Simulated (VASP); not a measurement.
# BaScO3 (Pm-3m) in VASP: notebook

Runs on BaScO3. Level: PBEsol. Tasks: single point.

Everything below comes from runs of VASP 6.6.1. Logs are shortened: lines on timing, memory, paths and dates and some standing lists are left out, and cuts for length are marked.

## (1) The cell of the first run

It takes space group Pm-3m (No. 221, cubic). Conventional cell: a = 4.191 Å, b = 4.191 Å, c = 4.191 Å, α = 90.00°, β = 90.00°, γ = 90.00°. Ba (site symmetry m-3m) has 12 O at 2.96 Å and 8 Sc at 3.63 Å within 3.9 Å. Within 2.8 Å of Sc (site symmetry m-3m) lie 6 O at 2.10 Å. O (site symmetry 4/mmm) has 2 Sc at 2.10 Å within 2.8 Å.

## (2) Single point, PBEsol

Contents of INCAR:

```
  PREC = Accurate
  ENCUT = 600
  EDIFF = 1E-6
  ISMEAR = -1
  SIGMA = 0.1
  LREAL = False
  LASPH = True
  NELM = 120
  ALGO = Normal
  ISIF = 2
  LWAVE = False
  LCHARG = True
  GGA = PS
  LELF = True
  LVHAR = True
  NBANDS = 28
  GGA_COMPAT = False
```

Contents of KPOINTS:

```
Automatic mesh
0
Gamma
  6 6 6
```

Contents of POSCAR:

```
BaScO3
1.0
    4.1913760326      0.0000000000      0.0000000000
    0.0000000000      4.1913760326      0.0000000000
    0.0000000000      0.0000000000      4.1913760326
Ba Sc O
1 1 3
Direct
    0.0000000000      0.0000000000      0.0000000000
    0.5000000000      0.5000000000      0.5000000000
    0.5000000000      0.5000000000      0.0000000000
    0.5000000000      0.0000000000      0.5000000000
    0.0000000000      0.5000000000      0.5000000000
```

Potentials or basis: VASP PAW PBE potentials, release 64 (Ba_sv, Sc_sv, O).

Run with:

```
$ cat potpaw_PBE.64/Ba_sv/POTCAR potpaw_PBE.64/Sc_sv/POTCAR potpaw_PBE.64/O/POTCAR > POTCAR
$ mpirun -np 1 vasp_std > vasp.out
```

OUTCAR:

```text
PREC = Accurate
   ENCUT = 600
   EDIFF = 1E-6
   ISMEAR = -1
   LREAL = False
   LASPH = True
   NELM = 120
   ISIF = 2
   GGA = PS

 ion  position               nearest neighbor table
   1  0.000  0.000  0.000-   3 2.96   4 2.96   5 2.96   4 2.96   5 2.96   3 2.96   5 2.96   5 2.96
                             3 2.96   4 2.96   4 2.96   3 2.96   2 3.63   2 3.63   2 3.63   2 3.63
   2  0.500  0.500  0.500-   3 2.10   4 2.10   5 2.10   3 2.10   4 2.10   5 2.10   1 3.63   1 3.63
                             1 3.63   1 3.63   1 3.63   1 3.63   1 3.63   1 3.63
   3  0.500  0.500  0.000-   2 2.10   2 2.10   1 2.96   1 2.96   1 2.96   1 2.96
   4  0.500  0.000  0.500-   2 2.10   2 2.10   1 2.96   1 2.96   1 2.96   1 2.96
   5  0.000  0.500  0.500-   2 2.10   2 2.10   1 2.96   1 2.96   1 2.96   1 2.96

  LATTYP: Found a simple cubic cell.
 ALAT       =     4.1913760326

  Lattice vectors:

 A1 = (   4.1913760326,   0.0000000000,   0.0000000000)
 A2 = (   0.0000000000,   4.1913760326,   0.0000000000)
 A3 = (   0.0000000000,   0.0000000000,   4.1913760326)

Analysis of symmetry for initial positions (statically):
=====================================================================
 Subroutine PRICEL returns:
 Original cell was already a primitive cell.

 Routine SETGRP: Setting up the symmetry group for a
 simple cubic supercell.

 Subroutine GETGRP returns: Found 48 space group operations
 (whereof 48 operations were pure point group operations)
 out of a pool of 48 trial point group operations.

The static configuration has the point symmetry O_h .

Analysis of symmetry for dynamics (positions and initial velocities):
=====================================================================
 Subroutine PRICEL returns:
 Original cell was already a primitive cell.

 Routine SETGRP: Setting up the symmetry group for a
 simple cubic supercell.

 Subroutine GETGRP returns: Found 48 space group operations
 (whereof 48 operations were pure point group operations)
 out of a pool of 48 trial point group operations.

The dynamic configuration has the point symmetry O_h .

 Subroutine INISYM returns: Found 48 space group operations
 (whereof 48 operations are pure point group operations),
 and found     1 'primitive' translations

----------------------------------------------------------------------------------------

                                     Primitive cell

  volume of cell :      73.6326

  direct lattice vectors                    reciprocal lattice vectors
     4.191376033  0.000000000  0.000000000     0.238585131  0.000000000  0.000000000
     0.000000000  4.191376033  0.000000000     0.000000000  0.238585131  0.000000000
     0.000000000  0.000000000  4.191376033     0.000000000  0.000000000  0.238585131

  length of vectors
     4.191376033  4.191376033  4.191376033     0.238585131  0.238585131  0.238585131

  position of ions in fractional coordinates (direct lattice)
     0.000000000  0.000000000  0.000000000
     0.500000000  0.500000000  0.500000000
     0.500000000  0.500000000  0.000000000
     0.500000000  0.000000000  0.500000000
     0.000000000  0.500000000  0.500000000

  ion indices of the primitive-cell ions
   primitive index   ion index
                 1           1
                 2           2
                 3           3
                 4           4
                 5           5

----------------------------------------------------------------------------------------

 KPOINTS: Automatic mesh

Automatic generation of k-mesh.
 Grid dimensions read from file:
 generate k-points for:    6    6    6

 Generating k-lattice:

  Cartesian coordinates                     Fractional coordinates (reciprocal lattice)
     0.039764189  0.000000000  0.000000000     0.166666667  0.000000000  0.000000000
     0.000000000  0.039764189  0.000000000     0.000000000  0.166666667  0.000000000
     0.000000000  0.000000000  0.039764189     0.000000000  0.000000000  0.166666667

  Length of vectors
     0.039764189  0.039764189  0.039764189

  Shift w.r.t. Gamma in fractional coordinates (k-lattice)
     0.000000000  0.000000000  0.000000000

 Subroutine IBZKPT returns following result:
 ===========================================

 Found     20 irreducible k-points:

 Following reciprocal coordinates:
            Coordinates               Weight
  0.000000  0.000000  0.000000      1.000000
  0.166667  0.000000  0.000000      6.000000
  0.333333  0.000000  0.000000      6.000000
  0.500000  0.000000  0.000000      3.000000
  0.166667  0.166667  0.000000     12.000000
  0.333333  0.166667  0.000000     24.000000
[... 12 lines left out ...]
  0.500000  0.500000  0.333333      6.000000
  0.500000  0.500000  0.500000      1.000000
   k-points           NKPTS =     20   k-points in BZ     NKDIM =     20   number of bands    NBANDS=     28
   number of dos      NEDOS =    301   number of ions     NIONS =      5
   total plane-waves  NPLWV =  46656
[... 35 lines left out ...]
     AMIX_MAG =   1.60;   BMIX_MAG =  1.00
  volume/ion in A,a.u.               =      14.73        99.38
  Fermi-wavevector in a.u.,A,eV,Ry     =   1.324564  2.503064 23.871025  1.754471
  Thomas-Fermi vector in A             =   2.454090
   LORBIT       =      0    0 simple, 1 ext, 2 COOP (PROOUT), +10 PAW based schemes
   GGA     = PS    functional components
   LHFCALC =     F    Hartree Fock is set to
   AEXX    =    0.0000 exact exchange contribution
   IVDW    =     0    specifies the selected vdW correction
   LEPSILON=     F    determine dielectric tensor
   LRPA    =     F    only Hartree local field effects (RPA)
 non-spin polarized calculation
  energy-cutoff  :      600.00
  volume of cell :       73.63
 maximum number of plane-waves:      2517
 NGX is ok and might be reduce to    36
   NGX = 17   NGY = 17   NGZ = 17

 number of electron      39.0000007 magnetization

 Free energy of the ion-electron system (eV)
  ---------------------------------------------------
  ext. energy  EPLUGINS =         0.00000000
  ---------------------------------------------------
  free energy    TOTEN  =       -38.64676104 eV

  energy without entropy =      -38.49251638  energy(sigma->0) =      -38.56963871

 E-fermi :   1.5938     XC(G=0): -10.7638

 val. band max:        1.5667740510   @ k =   0.1667   0.1667   0.0000
 cond. band min:       1.5952830829   @ k =   0.3333   0.3333   0.3333
 fundamental gap:      0.0285090320
 Fermi energy:         1.5938436150

 k-point     1 :       0.0000    0.0000    0.0000
  band No.  band energies     occupation
      1     -44.7099      2.00000
      2     -23.5266      2.00000
      3     -23.5266      2.00000
      4     -23.5266      2.00000
      5     -23.3089      2.00000
      6     -14.4154      2.00000
[... 20 lines left out ...]
     27       8.6978      0.00000
     28       8.6978      0.00000

 k-point     2 :       0.1667    0.0000    0.0000
  band No.  band energies     occupation
      1     -44.7094      2.00000
      2     -23.5853      2.00000
      3     -23.5256      2.00000
      4     -23.5256      2.00000
      5     -23.2691      2.00000
      6     -14.4068      2.00000
[... 20 lines left out ...]
     27       8.6992      0.00000
     28       9.2300      0.00000

 k-point     3 :       0.3333    0.0000    0.0000
  band No.  band energies     occupation
      1     -44.7084      2.00000
      2     -23.6776      2.00000
      3     -23.5238      2.00000
      4     -23.5238      2.00000
      5     -23.2130      2.00000
      6     -14.4633      2.00000
[... 20 lines left out ...]
     27       9.4872      0.00000
     28       9.6248      0.00000

 k-point     4 :       0.5000    0.0000    0.0000
  band No.  band energies     occupation
      1     -44.7079      2.00000
      2     -23.7181      2.00000
      3     -23.5229      2.00000
      4     -23.5229      2.00000
      5     -23.1899      2.00000
      6     -14.5098      2.00000
[... 454 lines left out ...]
     27      10.1346      0.00000
     28      10.8883      0.00000

 k-point    19 :       0.5000    0.5000    0.3333
  band No.  band energies     occupation
      1     -44.7045      2.00000
      2     -23.6521      2.00000
      3     -23.6521      2.00000
      4     -23.6187      2.00000
      5     -23.1857      2.00000
      6     -13.6467      2.00000
[... 20 lines left out ...]
     27      10.4276      0.00000
     28      11.2349      0.00000

 k-point    20 :       0.5000    0.5000    0.5000
  band No.  band energies     occupation
      1     -44.7040      2.00000
      2     -23.6508      2.00000
      3     -23.6508      2.00000
      4     -23.6508      2.00000
      5     -23.1766      2.00000
      6     -13.4908      2.00000
[... 20 lines left out ...]
     27      11.1343      0.00000
     28      11.1343      0.00000

------------------------ aborting loop because EDIFF is reached ----------------------------------------

  FORCE on cell =-STRESS in cart. coord.  units (eV):
  Direction    XX          YY          ZZ          XY          YZ          ZX
  --------------------------------------------------------------------------------------
  -------------------------------------------------------------------------------------
  Total       -1.2960373     -1.2960373     -1.2960373     -0.0000000     -0.0000000      0.0000000
  in kB      -28.2005913    -28.2005913    -28.2005913     -0.0000000     -0.0000000      0.0000000
  external PRESSURE =     -28.2005913 kB  Pullay stress =       0.0000000 kB

 VOLUME and BASIS-vectors are now :
 -----------------------------------------------------------------------------
  energy-cutoff  :      600.00
  volume of cell :       73.63
      direct lattice vectors                 reciprocal lattice vectors
     4.191376033  0.000000000  0.000000000     0.238585131  0.000000000  0.000000000
     0.000000000  4.191376033  0.000000000     0.000000000  0.238585131  0.000000000
     0.000000000  0.000000000  4.191376033     0.000000000  0.000000000  0.238585131

 POSITION                                       TOTAL-FORCE (eV/Angst)
 -----------------------------------------------------------------------------------
      0.00000      0.00000      0.00000         0.000000      0.000000      0.000000
      2.09569      2.09569      2.09569         0.000000      0.000000      0.000000
      2.09569      2.09569      0.00000         0.000000      0.000000      0.000000
      2.09569      0.00000      2.09569         0.000000      0.000000      0.000000
      0.00000      2.09569      2.09569         0.000000      0.000000      0.000000
 -----------------------------------------------------------------------------------
    total drift:                                0.000000      0.000000      0.000000

  FREE ENERGIE OF THE ION-ELECTRON SYSTEM (eV)
  ---------------------------------------------------
  free  energy   TOTEN  =       -38.6467610404 eV

  energy  without entropy=      -38.4925163768  energy(sigma->0) =      -38.56963871
```

Wall time 62 s (1 thread of Intel Xeon Platinum 8488C (Sapphire Rapids), shared host); peak memory 0.23 GiB.

Results:

```
Free energy : -38.6468 eV
Pressure    : -2.8 GPa
```

Levels at points of the mesh, in eV from the Fermi level:
```
           k point  band 16  band 17  band 18  band 19  band 20  band 21  band 22  band 23
(0.00, 0.00, 0.00)    -0.65    -0.65     0.19     0.19     0.19     4.40     4.40     4.40
(0.50, 0.00, 0.00)    -1.34    -1.13    -1.13    -0.15    -0.15     4.83     6.14     6.14
(0.50, 0.50, 0.00)    -1.78    -0.76    -0.63    -0.63     0.17     6.11     6.11     6.66
(0.50, 0.50, 0.50)    -1.85    -1.85     0.24     0.24     0.24     6.41     6.41     6.41
```

Caveat: the PAW data sets were made with another functional, which shifts forces and pressure a little; spin-orbit coupling is left out, which moves the levels of the heavy elements; an odd number of electrons without spin polarisation forces a metal; a magnetic or distorted state may lie lower.

## (3) Single point, PBEsol

This run uses another cell than the first one, of 15.18 Å³/atom, 1.031 times its volume.

Contents of INCAR:

```
SYSTEM = BaScO3
  ALGO = Normal
  EDIFF = 1E-6
  ENCUT = 600
  GGA = PS
  GGA_COMPAT = .FALSE.
  ISIF = 2
  ISMEAR = -1
  LASPH = .TRUE.
  LCHARG = .FALSE.
  LREAL = .FALSE.
  LWAVE = .FALSE.
  NBANDS = 28
  NELM = 120
  PREC = Accurate
  SIGMA = 0.1
```

Contents of KPOINTS:

```
k-points
0
G
  6 6 6
  0 0 0
```

Changes to POSCAR since step 2:

```diff
@@ -2,5 +2,5 @@
 1.0
-    4.1913760326      0.0000000000      0.0000000000
-    0.0000000000      4.1913760326      0.0000000000
-    0.0000000000      0.0000000000      4.1913760326
+    4.2337160299      0.0000000000      0.0000000000
+    0.0000000000      4.2337160299      0.0000000000
+    0.0000000000      0.0000000000      4.2337160299
 Ba Sc O
```

Potentials or basis: VASP PAW PBE potentials, release 64 (Ba_sv, Sc_sv, O).

Run with:

```
$ cat potpaw_PBE.64/Ba_sv/POTCAR potpaw_PBE.64/Sc_sv/POTCAR potpaw_PBE.64/O/POTCAR > POTCAR
$ mpirun -np 1 vasp_std > vasp.out
```

Run time: 67 s. Hardware: 1 thread of Intel Xeon Platinum 8488C (Sapphire Rapids), shared host; peak memory 0.23 GiB.

The run converged. Its results:

- Free energy: -38.5876 eV
- Pressure: -6.0 GPa

Levels at points of the mesh, in eV from the Fermi level:
| k point | band 16 | band 17 | band 18 | band 19 | band 20 | band 21 | band 22 | band 23 |
| --- | --- | --- | --- | --- | --- | --- | --- | --- |
| (0.00, 0.00, 0.00) | -0.62 | -0.62 | 0.16 | 0.16 | 0.16 | 4.33 | 4.33 | 4.33 |
| (0.50, 0.00, 0.00) | -1.27 | -1.09 | -1.09 | -0.17 | -0.17 | 4.73 | 5.97 | 5.97 |
| (0.50, 0.50, 0.00) | -1.69 | -0.79 | -0.63 | -0.63 | 0.17 | 5.94 | 5.94 | 6.49 |
| (0.50, 0.50, 0.50) | -1.84 | -1.84 | 0.24 | 0.24 | 0.24 | 6.28 | 6.28 | 6.28 |

Caveat: the PAW data sets were made with another functional, which shifts forces and pressure a little; spin-orbit coupling is left out, which moves the levels of the heavy elements; an odd number of electrons without spin polarisation forces a metal; a magnetic or distorted state may lie lower.

## (4) Single point, PBEsol

This run uses another cell than the first one, of 15.63 Å³/atom, 1.061 times its volume.

Contents of INCAR:

```
SYSTEM = BaScO3
PREC     = Accurate       ! precision mode
ENCUT    = 600            ! plane-wave cutoff, eV
EDIFF    = 1E-6           ! SCF threshold, eV
ISMEAR   = -1             ! smearing method
SIGMA    = 0.1            ! smearing width, eV
LREAL    = .False.        ! projectors in reciprocal space
LASPH    = .True.         ! aspherical terms in the spheres
NELM     = 120            ! most SCF steps
ALGO     = Normal         ! electronic algorithm
ISIF     = 2              ! what is computed and relaxed
LWAVE    = .False.        ! write WAVECAR
LCHARG   = .False.        ! write CHGCAR
GGA      = PS             ! functional
NBANDS   = 28             ! bands
GGA_COMPAT= .False.
```

Contents of KPOINTS:

```
regular mesh
0
Gamma
  6 6 6
  0 0 0
```

Changes to POSCAR since step 3:

```diff
@@ -2,5 +2,5 @@
 1.0
-    4.2337160299      0.0000000000      0.0000000000
-    0.0000000000      4.2337160299      0.0000000000
-    0.0000000000      0.0000000000      4.2337160299
+    4.2752256968      0.0000000000      0.0000000000
+    0.0000000000      4.2752256968      0.0000000000
+    0.0000000000      0.0000000000      4.2752256968
 Ba Sc O
```

Run with:

```
$ cat potpaw_PBE.64/Ba_sv/POTCAR potpaw_PBE.64/Sc_sv/POTCAR potpaw_PBE.64/O/POTCAR > POTCAR
$ mpirun -np 1 vasp_std > vasp.out
```

Wall time 57 s (1 thread of Intel Xeon Platinum 8488C (Sapphire Rapids), shared host); peak memory 0.23 GiB.

It converged, with:

```yaml
Free_energy: -38.4860 eV
Pressure: -8.8 GPa
```

Levels at points of the mesh, in eV from the Fermi level:
```
           k point  band 16  band 17  band 18  band 19  band 20  band 21  band 22  band 23
(0.00, 0.00, 0.00)    -0.58    -0.58     0.14     0.14     0.14     4.26     4.26     4.26
(0.50, 0.00, 0.00)    -1.20    -1.06    -1.06    -0.18    -0.18     4.63     5.80     5.80
(0.50, 0.50, 0.00)    -1.62    -0.81    -0.64    -0.64     0.17     5.77     5.77     6.31
(0.50, 0.50, 0.50)    -1.82    -1.82     0.24     0.24     0.24     6.16     6.16     6.16
```

Caveat: the PAW data sets were made with another functional, which shifts forces and pressure a little; spin-orbit coupling is left out, which moves the levels of the heavy elements; an odd number of electrons without spin polarisation forces a metal; a magnetic or distorted state may lie lower.

## (5) Single point, PBEsol

This run uses another cell than the first one, of 16.08 Å³/atom, 1.092 times its volume.

Contents of INCAR:

```
ALGO     = Normal         # electronic algorithm
EDIFF    = 1E-6           # SCF threshold, eV
ENCUT    = 600            # plane-wave cutoff, eV
GGA      = PS             # functional
GGA_COMPAT= False        
ISIF     = 2              # what is computed and relaxed
ISMEAR   = -1             # smearing method
LASPH    = True           # aspherical terms in the spheres
LCHARG   = False          # write CHGCAR
LREAL    = False          # projectors in reciprocal space
LWAVE    = False          # write WAVECAR
NBANDS   = 28             # bands
NELM     = 120            # most SCF steps
PREC     = Accurate       # precision mode
SIGMA    = 0.1            # smearing width, eV
```

Contents of KPOINTS:

```
k-points
0
Gamma
  6 6 6
```

Changes to POSCAR since step 4:

```diff
@@ -2,5 +2,5 @@
 1.0
-    4.2752256968      0.0000000000      0.0000000000
-    0.0000000000      4.2752256968      0.0000000000
-    0.0000000000      0.0000000000      4.2752256968
+    4.3159445827      0.0000000000      0.0000000000
+    0.0000000000      4.3159445827      0.0000000000
+    0.0000000000      0.0000000000      4.3159445827
 Ba Sc O
```

Run with:

```
$ cat potpaw_PBE.64/Ba_sv/POTCAR potpaw_PBE.64/Sc_sv/POTCAR potpaw_PBE.64/O/POTCAR > POTCAR
$ mpirun -np 1 vasp_std > vasp.out
```

Wall time 70 s (1 thread of Intel Xeon Platinum 8488C (Sapphire Rapids), shared host); peak memory 0.23 GiB.

The run converged. Its results:

- Free energy: -38.3493 eV
- Pressure: -11.1 GPa

Levels at points of the mesh, in eV from the Fermi level:
| k point | band 15 | band 16 | band 17 | band 18 | band 19 | band 20 | band 21 | band 22 | band 23 | band 24 |
| --- | --- | --- | --- | --- | --- | --- | --- | --- | --- | --- |
| (0.00, 0.00, 0.00) | -0.56 | -0.56 | -0.56 | 0.12 | 0.12 | 0.12 | 4.18 | 4.18 | 4.18 | 4.83 |
| (0.50, 0.00, 0.00) | -1.41 | -1.15 | -1.03 | -1.03 | -0.19 | -0.19 | 4.53 | 5.64 | 5.64 | 6.35 |
| (0.50, 0.50, 0.00) | -1.55 | -1.55 | -0.83 | -0.64 | -0.64 | 0.17 | 5.61 | 5.61 | 6.15 | 6.28 |
| (0.50, 0.50, 0.50) | -1.80 | -1.80 | -1.80 | 0.23 | 0.23 | 0.23 | 6.04 | 6.04 | 6.04 | 6.33 |

Caveat: the PAW data sets were made with another functional, which shifts forces and pressure a little; spin-orbit coupling is left out, which moves the levels of the heavy elements; an odd number of electrons without spin polarisation forces a metal; a magnetic or distorted state may lie lower.

## (6) The runs side by side

```csv
cell,gap on the mesh (eV),pressure (GPa)
"a = 4.191 Å, 5 atoms",none,-2.8
"a = 4.234 Å, 5 atoms",none,-6.0
"a = 4.275 Å, 5 atoms",none,-8.8
"a = 4.316 Å, 5 atoms",none,-11.1
```

Alike in all rows: task single point; level PBEsol; potentials or basis VASP PAW PBE potentials, release 64 (Ba_sv, Sc_sv, O); no spin polarisation; k mesh 6 × 6 × 6; cutoff (eV) 600; smearing fermi-dirac 0.1 eV.

Caveats: the PAW data sets were made with another functional, which shifts forces and pressure a little; spin-orbit coupling is left out, which moves the levels of the heavy elements; an odd number of electrons without spin polarisation forces a metal; a magnetic or distorted state may lie lower.

Absolute energies hang on the potentials; compare differences alone.
